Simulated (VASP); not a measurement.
**TeAs under changes of volume**

One of the cells (25.091 Å³/atom); the others are scaled copies at fixed shape and fractional positions:

```
Te As
1.0
     0.00000    2.92757    2.92757
     2.92757    0.00000    2.92757
     2.92757    2.92757    0.00000
Te As
1 1
Direct
  0.50000 0.50000 0.50000
  0.00000 0.00000 0.00000
```

The cell comes from a database or a generator and needn't be the stable form of this composition.

```yaml
Program: VASP 6.6.1
Functional: PBEsol
Potentials_or_basis: VASP PAW PBE potentials, release 64 (Te, As)
Cutoff: 520 eV
k_mesh: 8 × 8 × 8
Occupations: fermi-dirac, width 0.05 eV
Spin: no spin polarisation
```

```csv
volume (Å³/atom),energy over the lowest point (meV/atom),pressure (GPa)
24.087,?,?
24.589,2.44,1.5
25.091,0.00,0.0
25.593,2.09,-1.4
26.095,8.24,-2.6
```

**Question.** What does the run at 24.087 Å³/atom give?

**Answer.** Energy over the lowest point 9.91 meV/atom; pressure 3.2 GPa.

Worked out: A Birch-Murnaghan fit of order 2 (a polynomial in V^(-2/3)) to the other rows has its minimum at 25.10 Å³/atom with B0 = V·E''(V) = 72 GPa. It gives 9.85 meV/atom at 24.087 Å³/atom, against the run's 9.91, and -dE/dV = 3.2 GPa, against 3.2.

Energies are extrapolated to zero smearing.

Caveats: the PAW data sets were made with another functional, which shifts forces and pressure a little.

Timing: 5 timed runs behind this (PBEsol equation of state; inputs of 2 atoms) took 9.4 to 14 s of wall time each (median 12 s), on one MPI rank of Intel Xeon Platinum 8375C (Ice Lake). Launch command: `mpirun -np 1 vasp_std > vasp.out`. The hosts were shared with other jobs, which can slow a run.
